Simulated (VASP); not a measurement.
A run of VASP 6.6.1 is set up as follows.

The input INCAR:

```
SYSTEM = YSb
PREC     = Accurate       ! precision mode
ENCUT    = 520            ! plane-wave cutoff, eV
EDIFF    = 1E-6           ! SCF threshold, eV
ISMEAR   = -1             ! smearing method
SIGMA    = 0.05           ! smearing width, eV
LREAL    = .False.        ! projectors in reciprocal space
LASPH    = .True.         ! aspherical terms in the spheres
NELM     = 100            ! most SCF steps
ALGO     = Normal         ! electronic algorithm
ISIF     = 2              ! what is computed and relaxed
LWAVE    = .False.        ! write WAVECAR
LCHARG   = .False.        ! write CHGCAR
GGA      = PS             ! functional
NBANDS   = 15             ! bands
```

File KPOINTS:

```
regular mesh
0
Gamma
  14 14 14
  0 0 0
```

The input POSCAR:

```
YSb
1.0
    0.0000000000      3.0584590341      3.0584590341
    3.0584590341      0.0000000000      3.0584590341
    3.0584590341      3.0584590341      0.0000000000
Y Sb
1 1
Direct
    0.5000000000      0.5000000000      0.5000000000
    0.0000000000      0.0000000000      0.0000000000
```

Potentials or basis: VASP PAW PBE potentials, release 64 (Y_sv, Sb).

The run is started by

```bash
$ cat potpaw_PBE.64/Y_sv/POTCAR potpaw_PBE.64/Sb/POTCAR > POTCAR
$ mpirun -np 1 vasp_std > vasp.out
```

(1) Estimate the band gap on the k mesh.

(2) Estimate the pressure.

Results:

(1) zero (band 8 reaches 6.09 eV, above the bottom of band 9 at 4.73 eV).

(2) 0.1 GPa.

Caveat: the PAW data sets were made with another functional, which shifts forces and pressure a little; spin-orbit coupling is left out, which moves the levels of the heavy elements.

The PBEsol single point behind this (2 atoms in its input) took 38 s of wall time on one MPI rank of Intel Xeon Platinum 8375C (Ice Lake). The host was shared, so the time is rough.
